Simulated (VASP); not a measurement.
A run of VASP 6.6.1:

The input INCAR:

```
PREC = Accurate
ENCUT = 520
EDIFF = 1E-6
ISMEAR = -1
SIGMA = 0.05
LREAL = Auto
LASPH = T
NELM = 100
ALGO = Normal
ISIF = 2
LWAVE = F
LCHARG = F
GGA = PE
NBANDS = 60
NELECT = 94.0
```

The input KPOINTS:

```
Automatic mesh
0
Gamma
  2 1 2
```

The input POSCAR:

```
Na5Sb2O8
1.0
    5.9109000000      0.0000000000      0.0000000000
    0.0000000000      6.7269000000      0.0000000000
   -1.8356420000      0.0000000000      5.2125880000
Na Sb O
5 2 8
Direct
    0.5293546042      0.4386418707      0.2462692237
    0.4963999352      0.9248985417      0.2327634565
    0.4828944803      0.2305073659      0.7498962128
    0.0549661847      0.6573012829      0.2816451252
    0.0357015925      0.3815873582      0.7572438106
    0.0095662178      0.1173794764      0.2576455304
   -0.0281379668      0.8369233971      0.7448507344
    0.2389690363      0.3220651414      0.4198106584
    0.7668720125      0.3198501539      0.0924492786
    0.7694410884      0.6391056802      0.5441634750
    0.2628122261      0.6845203586      0.9212890027
    0.1667958618      0.1083857349     -0.0018992485
    0.8042507796      0.0939660170      0.4886823973
    0.7914285377      0.9118464672     -0.0062349067
    0.1979522568      0.9247201534      0.4971426861
```

Potentials or basis: VASP PAW PBE potentials, release 64 (Na_pv, Sb, O).

Run with:

```bash
$ cat potpaw_PBE.64/Na_pv/POTCAR potpaw_PBE.64/Sb/POTCAR potpaw_PBE.64/O/POTCAR > POTCAR
$ mpirun -np 1 vasp_std > vasp.out
```

Hardware: 1 thread of Intel(R) Xeon(R) Platinum 8559C (Emerald Rapids), with other jobs on the host.

**Question.** How long does it take, and how much memory?

**Answer.** It took 46 s on 1 thread of Intel(R) Xeon(R) Platinum 8559C (Emerald Rapids), on a shared host, peak memory 0.31 GiB. Counts: scf iterations 17, k points 4.
